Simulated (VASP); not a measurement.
# Si12CN16 (a cell with a defect) in VASP: a series of runs

The runs below take Si12CN16 (a cell with a defect) through single point, with PBE.

Program: VASP 6.6.1. These are calculated values, not measurements. Logs are shortened: lines on timing, memory, paths and dates and some standing lists are left out, and cuts for length are marked.

## (1) The cell of the first run

The cell holds a defect, 29 atoms: a = 7.663 Å, b = 7.663 Å, c = 5.852 Å, α = 90.00°, β = 90.00°, γ = 120.00°.

## (2) Single point, PBE

INCAR

```
PREC = Accurate
ENCUT = 520
EDIFF = 1E-6
ISMEAR = -1
SIGMA = 0.01
LREAL = Auto
LASPH = True
NELM = 60
ALGO = Normal
ISIF = 2
LWAVE = False
LCHARG = False
GGA = PE
NBANDS = 86
```

KPOINTS

```
Automatic mesh
0
Gamma
  1 1 1
  0.25 0.25 0.25
```

POSCAR

```
Si12CN16
1.0
    7.6633883341      0.0000000029      0.0000000000
   -3.8316941696      6.6366889750      0.0000000000
    0.0000000000      0.0000000000      5.8522780000
Si N C
12 16 1
Direct
    0.2345554457      0.8244937725      0.3754231739
    0.4047882920      0.2276364783      0.1244777034
    0.8263430088      0.5929909215      0.1278042680
    0.1784902848      0.4078810224      0.3742881658
    0.5928969601      0.7623739046      0.3774594523
    0.7602827571      0.1711101454      0.1439505469
    0.2313179411      0.8156922303      0.8759432090
    0.4078297426      0.2281453070      0.6257835313
    0.8277506105      0.5918864612      0.6272828735
    0.1525497965      0.3646997671      0.8669771715
    0.5814848393      0.7461235834      0.8792136175
    0.7712849373      0.1766391267      0.6219514867
    0.3348850777      0.6651760844      0.3708243500
    0.6649464008      0.3303588017      0.1322509965
    0.9709699993      0.6711612152      0.3766089669
    0.3083813158      0.9669312462      0.1235147116
    0.6614293862      0.6869933083      0.1299699013
    0.3260164819      0.2930544437      0.3755684594
    0.0236684070      0.3366714759      0.1307825509
    0.6916776149      0.0221905611      0.3839107980
    0.3256381627      0.6521663992      0.8713960966
    0.6675560717      0.3304399953      0.6276134085
    0.9683048065      0.6658311356      0.8779426096
    0.3034426855      0.9666921340      0.6284380458
    0.6711945866      0.6970106526      0.6268869611
    0.3525822639      0.3142726690      0.8735178034
    0.0280837881      0.3398208221      0.6091496997
    0.7355787153      0.0345165246      0.8828908237
   -0.0390724404      0.0906465484     -0.0282565900
```

Potentials or basis: VASP PAW PBE potentials, release 64 (Si, N, C).

Run with:

```bash
$ cat potpaw_PBE.64/Si/POTCAR potpaw_PBE.64/N/POTCAR potpaw_PBE.64/C/POTCAR > POTCAR
$ mpirun -np 1 vasp_std > vasp.out
```

OUTCAR:

```text
PREC = Accurate
   ENCUT = 520
   EDIFF = 1E-6
   ISMEAR = -1
   LREAL = Auto
   LASPH = True
   NELM = 60
   ISIF = 2
   GGA = PE

 ion  position               nearest neighbor table
   1  0.235  0.824  0.375-  13 1.74  16 1.75  24 1.76  15 1.76   7 2.92   7 2.93   4 3.00   5 3.01
                             8 3.06   2 3.06   3 3.08   9 3.08
   2  0.405  0.228  0.124-  26 1.74  14 1.74  16 1.75  18 1.75   8 2.92   8 2.93   6 2.97  10 3.02
                             3 3.04   1 3.06   4 3.07   7 3.11
   3  0.826  0.593  0.128-  23 1.74  17 1.74  15 1.74  14 1.76   9 2.92   9 2.93   6 3.01  11 3.04
                             2 3.04   5 3.06   7 3.07   1 3.08
   4  0.178  0.408  0.374-  27 1.70  13 1.72  18 1.75  19 1.76  10 2.90   5 2.97  10 2.98   1 3.00
                             2 3.07  12 3.07   6 3.09   8 3.09
   5  0.593  0.762  0.377-  13 1.73  17 1.74  20 1.74  25 1.74  11 2.92  11 2.94   4 2.97   1 3.01
                             6 3.05   3 3.06   9 3.07  12 3.11
   6  0.760  0.171  0.144-  14 1.71  20 1.72  19 1.77  28 1.81  29 2.17  12 2.80   2 2.97   3 3.01
                             5 3.05  12 3.06  10 3.07   4 3.09
   7  0.231  0.816  0.876-  21 1.73  23 1.75  24 1.76  16 1.76   1 2.92   1 2.93  11 2.99   9 3.05
                             3 3.07   2 3.11   8 3.11
   8  0.408  0.228  0.626-  26 1.73  22 1.74  24 1.75  18 1.76   2 2.92   2 2.93  10 2.99  12 3.00
                             9 3.03   1 3.06   4 3.09   7 3.11
   9  0.828  0.592  0.627-  23 1.74  25 1.75  15 1.75  22 1.75   3 2.92   3 2.93  12 2.99   8 3.03
[... 7 lines left out ...]
  13  0.335  0.665  0.371-   4 1.72   5 1.73   1 1.74
  14  0.665  0.330  0.132-   6 1.71   2 1.74   3 1.76
  15  0.971  0.671  0.377-   3 1.74   9 1.75   1 1.76
  16  0.308  0.967  0.124-   2 1.75   1 1.75   7 1.76
  17  0.661  0.687  0.130-   5 1.74  11 1.74   3 1.74
  18  0.326  0.293  0.376-   4 1.75   2 1.75   8 1.76
  19  0.024  0.337  0.131-   4 1.76   6 1.77  10 1.79
  20  0.692  0.022  0.384-   6 1.72  12 1.73   5 1.74
  21  0.326  0.652  0.871-  11 1.72   7 1.73  10 1.92
  22  0.668  0.330  0.628-  12 1.72   8 1.74   9 1.75
  23  0.968  0.666  0.878-   9 1.74   3 1.74   7 1.75
  24  0.303  0.967  0.628-   8 1.75   1 1.76   7 1.76
  25  0.671  0.697  0.627-   5 1.74  11 1.75   9 1.75
  26  0.353  0.314  0.874-   8 1.73   2 1.74  10 1.76
  27  0.028  0.340  0.609-   4 1.70  12 1.73  10 1.74
  28  0.736  0.035  0.883-  29 1.64   6 1.81  12 1.82  11 1.92
  29  0.961  0.091  0.972-  28 1.64  10 1.96   6 2.17

  LATTYP: Found a hexagonal cell.
 ALAT       =     7.6633883341
 C/A-ratio  =     0.7636671593

  Lattice vectors:

 A1 = (   7.6633883341,   0.0000000029,   0.0000000000)
 A2 = (  -3.8316941696,   6.6366889750,   0.0000000000)
 A3 = (   0.0000000000,   0.0000000000,   5.8522780000)

Analysis of symmetry for initial positions (statically):
=====================================================================
 Subroutine PRICEL returns:
 Original cell was already a primitive cell.

 Routine SETGRP: Setting up the symmetry group for a
 hexagonal supercell.

 Subroutine GETGRP returns: Found  1 space group operations
 (whereof  1 operations were pure point group operations)
 out of a pool of 24 trial point group operations.

The static configuration has the point symmetry C_1 .

Analysis of symmetry for dynamics (positions and initial velocities):
=====================================================================
 Subroutine PRICEL returns:
 Original cell was already a primitive cell.

 Routine SETGRP: Setting up the symmetry group for a
 hexagonal supercell.

 Subroutine GETGRP returns: Found  1 space group operations
 (whereof  1 operations were pure point group operations)
 out of a pool of 24 trial point group operations.

The dynamic configuration has the point symmetry C_1 .

 Subroutine INISYM returns: Found  1 space group operations
 (whereof  1 operations are pure point group operations),
 and found     1 'primitive' translations

----------------------------------------------------------------------------------------

                                     Primitive cell

  volume of cell :     297.6441

  direct lattice vectors                    reciprocal lattice vectors
     7.663388334  0.000000003  0.000000000     0.130490581  0.075338772  0.000000000
    -3.831694170  6.636688975  0.000000000    -0.000000000  0.150677545  0.000000000
     0.000000000  0.000000000  5.852278000     0.000000000  0.000000000  0.170873632

  length of vectors
     7.663388334  7.663388334  5.852278000     0.150677545  0.150677545  0.170873632

  position of ions in fractional coordinates (direct lattice)
[... 67 lines left out ...]
 Grid dimensions read from file:
 generate k-points for:    1    1    1

 Generating k-lattice:

  Cartesian coordinates                     Fractional coordinates (reciprocal lattice)
     0.130490581  0.075338772  0.000000000     1.000000000  0.000000000  0.000000000
    -0.000000000  0.150677545  0.000000000     0.000000000  1.000000000  0.000000000
     0.000000000  0.000000000  0.170873632     0.000000000  0.000000000  1.000000000

  Length of vectors
     0.150677545  0.150677545  0.170873632

  Shift w.r.t. Gamma in fractional coordinates (k-lattice)
     0.250000000  0.250000000  0.250000000

 Subroutine IBZKPT returns following result:
 ===========================================

 Found      6 irreducible k-points:

 Following reciprocal coordinates:
            Coordinates               Weight
  0.250000  0.250000  0.250000      2.000000
 -0.250000  0.500000  0.250000      2.000000
  0.500000  0.250000  0.250000      2.000000
 -0.250000 -0.250000  0.250000      2.000000
  0.250000  0.500000  0.250000      2.000000
  0.500000 -0.250000  0.250000      2.000000
   k-points           NKPTS =      6   k-points in BZ     NKDIM =      6   number of bands    NBANDS=     86
   number of dos      NEDOS =    301   number of ions     NIONS =     29
   total plane-waves  NPLWV = 172800
   dimension x,y,z NGX =    60 NGY =   60 NGZ =   48
   dimension x,y,z NGXF=   120 NGYF=  120 NGZF=   96
   ions per type =              12  16   1
   NGX,Y,Z   is equivalent  to a cutoff of  13.02, 13.02, 13.64 a.u.
   NGXF,Y,Z  is equivalent  to a cutoff of  26.03, 26.03, 27.27 a.u.
 SYSTEM =  unknown system
   PREC   = accura    normal or accurate (medium, high low for compatibility)
   ISTART =      0    job   : 0-new  1-cont  2-samecut
   ICHARG =      2    charge: 1-file 2-atom 10-const
   ISPIN  =      1    spin polarized calculation?
   LNONCOLLINEAR =      F non collinear calculations
   LSORBIT =      F    spin-orbit coupling
   LASPH  =      T    aspherical Exc in radial PAW
   ENCUT  =  520.0 eV  38.22 Ry    6.18 a.u.  14.25 14.25 10.88*2*pi/ulx,y,z
   NELM   =     60;   NELMIN=  2; NELMDL= -5     # of ELM steps
   EDIFF  = 0.1E-05   stopping-criterion for ELM
   LREAL  =      T    real-space projection
   EDIFFG = 0.1E-04   stopping-criterion for IOM
   NSW    =      0    number of steps for IOM
   IBRION =     -1    ionic relax: 0-MD 1-quasi-New 2-CG
   NFREE  =      0    steps in history (QN), initial steepest desc. (CG)
   ISIF   =      2    stress and relaxation
   ISYM   =      2    0-nonsym 1-usesym 2-fastsym
   POTIM  = 0.5000    time-step for ionic-motion
   TEBEG  =    0.0;   TEEND  =   0.0 temperature during run
   PSTRESS=    0.0 pullay stress
   NELECT =     132.0000    total number of electrons
   NUPDOWN=      -1.0000    fix difference up-down
   EMIN   =  10.00;   EMAX   =-10.00  energy-range for DOS
   EFERMI =   0.00;   METHOD = LEGACY
   ISMEAR =    -1;   SIGMA  =   0.01  broadening in eV -4-tet -1-fermi 0-gaus
   EFERMI_NEDOS =   21; number of points for ismear=-14 and -15
   IALGO  =     38    algorithm
   IMIX   =      4    mixing-type and parameters
     AMIX     =   0.40;   BMIX     =  1.00
     AMIX_MAG =   1.60;   BMIX_MAG =  1.00
  volume/ion in A,a.u.               =      10.26        69.26
  Fermi-wavevector in a.u.,A,eV,Ry     =   1.248438  2.359206 21.206013  1.558598
  Thomas-Fermi vector in A             =   2.382525
   LORBIT       =      0    0 simple, 1 ext, 2 COOP (PROOUT), +10 PAW based schemes
   GGA     = PE    functional components
   LHFCALC =     F    Hartree Fock is set to
   AEXX    =    0.0000 exact exchange contribution
   IVDW    =     0    specifies the selected vdW correction
   LEPSILON=     F    determine dielectric tensor
   LRPA    =     F    only Hartree local field effects (RPA)
 non-spin polarized calculation
  energy-cutoff  :      520.00
  volume of cell :      297.64
 maximum number of plane-waves:      8005
 NGX is ok and might be reduce to    60
   NGX = 29   NGY = 29   NGZ = 21

 number of electron     132.0000002 magnetization

 Free energy of the ion-electron system (eV)
  ---------------------------------------------------
  ext. energy  EPLUGINS =         0.00000000
  ---------------------------------------------------
  free energy    TOTEN  =      -231.13483146 eV

  energy without entropy =     -231.13483146  energy(sigma->0) =     -231.13483146

 E-fermi :   8.3218     XC(G=0): -10.9283

 val. band max:        8.0260914829   @ k =   0.2500   0.5000   0.2500
 cond. band min:      10.1406913321   @ k =   0.5000   0.2500   0.2500
 fundamental gap:      2.1145998492
 Fermi energy:         8.3218283823

 k-point     1 :       0.2500    0.2500    0.2500
  band No.  band energies     occupation
      1     -11.3177      2.00000
      2     -10.6414      2.00000
      3     -10.2277      2.00000
      4      -9.7938      2.00000
      5      -9.4650      2.00000
      6      -9.2603      2.00000
[... 475 lines left out ...]
     77      12.9568      0.00000
     78      13.0275      0.00000
 [bands above 78 left out]

------------------------ aborting loop because EDIFF is reached ----------------------------------------

  FORCE on cell =-STRESS in cart. coord.  units (eV):
  Direction    XX          YY          ZZ          XY          YZ          ZX
  --------------------------------------------------------------------------------------
  -------------------------------------------------------------------------------------
  Total        7.2743369     -2.9515587      7.4965579     -1.3433038     -1.7598672     -1.9861147
  in kB       39.1567596    -15.8878365     40.3529452     -7.2308203     -9.4731245    -10.6909836
  external PRESSURE =      21.2072894 kB  Pullay stress =       0.0000000 kB

 VOLUME and BASIS-vectors are now :
 -----------------------------------------------------------------------------
  energy-cutoff  :      520.00
  volume of cell :      297.64
      direct lattice vectors                 reciprocal lattice vectors
     7.663388334  0.000000003  0.000000000     0.130490581  0.075338772  0.000000000
    -3.831694170  6.636688975  0.000000000    -0.000000000  0.150677545  0.000000000
     0.000000000  0.000000000  5.852278000     0.000000000  0.000000000  0.170873632

 POSITION                                       TOTAL-FORCE (eV/Angst)
 -----------------------------------------------------------------------------------
     -1.36172      5.47191      2.19708        -0.106577     -0.097264      0.019295
      2.22982      1.51075      0.72848        -0.055293      0.090929     -0.019120
      4.06043      3.93550      0.74795         0.034991     -0.011190     -0.023089
     -0.19503      2.70698      2.19044        -0.031086      0.007702     -0.026433
      1.62242      5.05964      2.20900         0.027667     -0.085883      0.035093
      5.17070      1.13560      0.84244         0.046667      0.081916      0.007071
[... 21 lines left out ...]
      5.50477      0.22908      5.16692        -0.086614      0.057243      0.058035
      7.01663      0.60159      5.68691         0.055756      0.033389      0.023820
 -----------------------------------------------------------------------------------
    total drift:                                0.010360      0.009220      0.003375

  FREE ENERGIE OF THE ION-ELECTRON SYSTEM (eV)
  ---------------------------------------------------
  free  energy   TOTEN  =      -231.1348314557 eV

  energy  without entropy=     -231.1348314557  energy(sigma->0) =     -231.13483146
```

Wall time 5.5 min (1 thread of Intel Xeon Platinum 8259CL at 2.50GHz (Skylake/Cascade Lake), shared host); peak memory 0.45 GiB.

Results:

- Free energy: -231.1348 eV
- Pressure: 2.1 GPa
- Largest force: 0.157 eV/Å
- Band gap on the k mesh: 2.11 eV

Forces on the atoms (eV/Å):
```
Si  -0.107 -0.097  0.019
Si  -0.055  0.091 -0.019
Si   0.035 -0.011 -0.023
Si  -0.031  0.008 -0.026
Si   0.028 -0.086  0.035
Si   0.047  0.082  0.007
Si  -0.125 -0.087  0.038
Si  -0.021  0.103 -0.019
Si   0.034 -0.011  0.025
Si   0.015  0.064 -0.037
Si   0.052 -0.086 -0.004
Si   0.094  0.092 -0.068
N   -0.032 -0.003  0.066
N    0.046  0.006 -0.059
N    0.117  0.083 -0.040
N    0.056 -0.105 -0.040
N   -0.040 -0.001  0.009
N    0.039 -0.009 -0.059
N   -0.060 -0.109  0.077
N   -0.040  0.105  0.032
N   -0.038  0.021  0.054
N   -0.012  0.006 -0.076
N    0.079  0.079 -0.067
N    0.027 -0.118 -0.021
N   -0.059  0.012  0.029
N    0.059 -0.037 -0.012
N   -0.076 -0.084  0.096
N   -0.087  0.057  0.058
C    0.056  0.033  0.024
```

Levels at points of the mesh, in eV from the valence-band top:
| k point | band 63 | band 64 | band 65 | band 66 | band 67 | band 68 | band 69 | band 70 |
| --- | --- | --- | --- | --- | --- | --- | --- | --- |
| (0.25, 0.25, 0.25) | -2.04 | -1.66 | -1.56 | -0.05 | 2.16 | 3.30 | 3.64 | 3.84 |

Caveat: the k points lie up to 1.07 Å⁻¹ apart.

(Continued in part 2 of 2.)
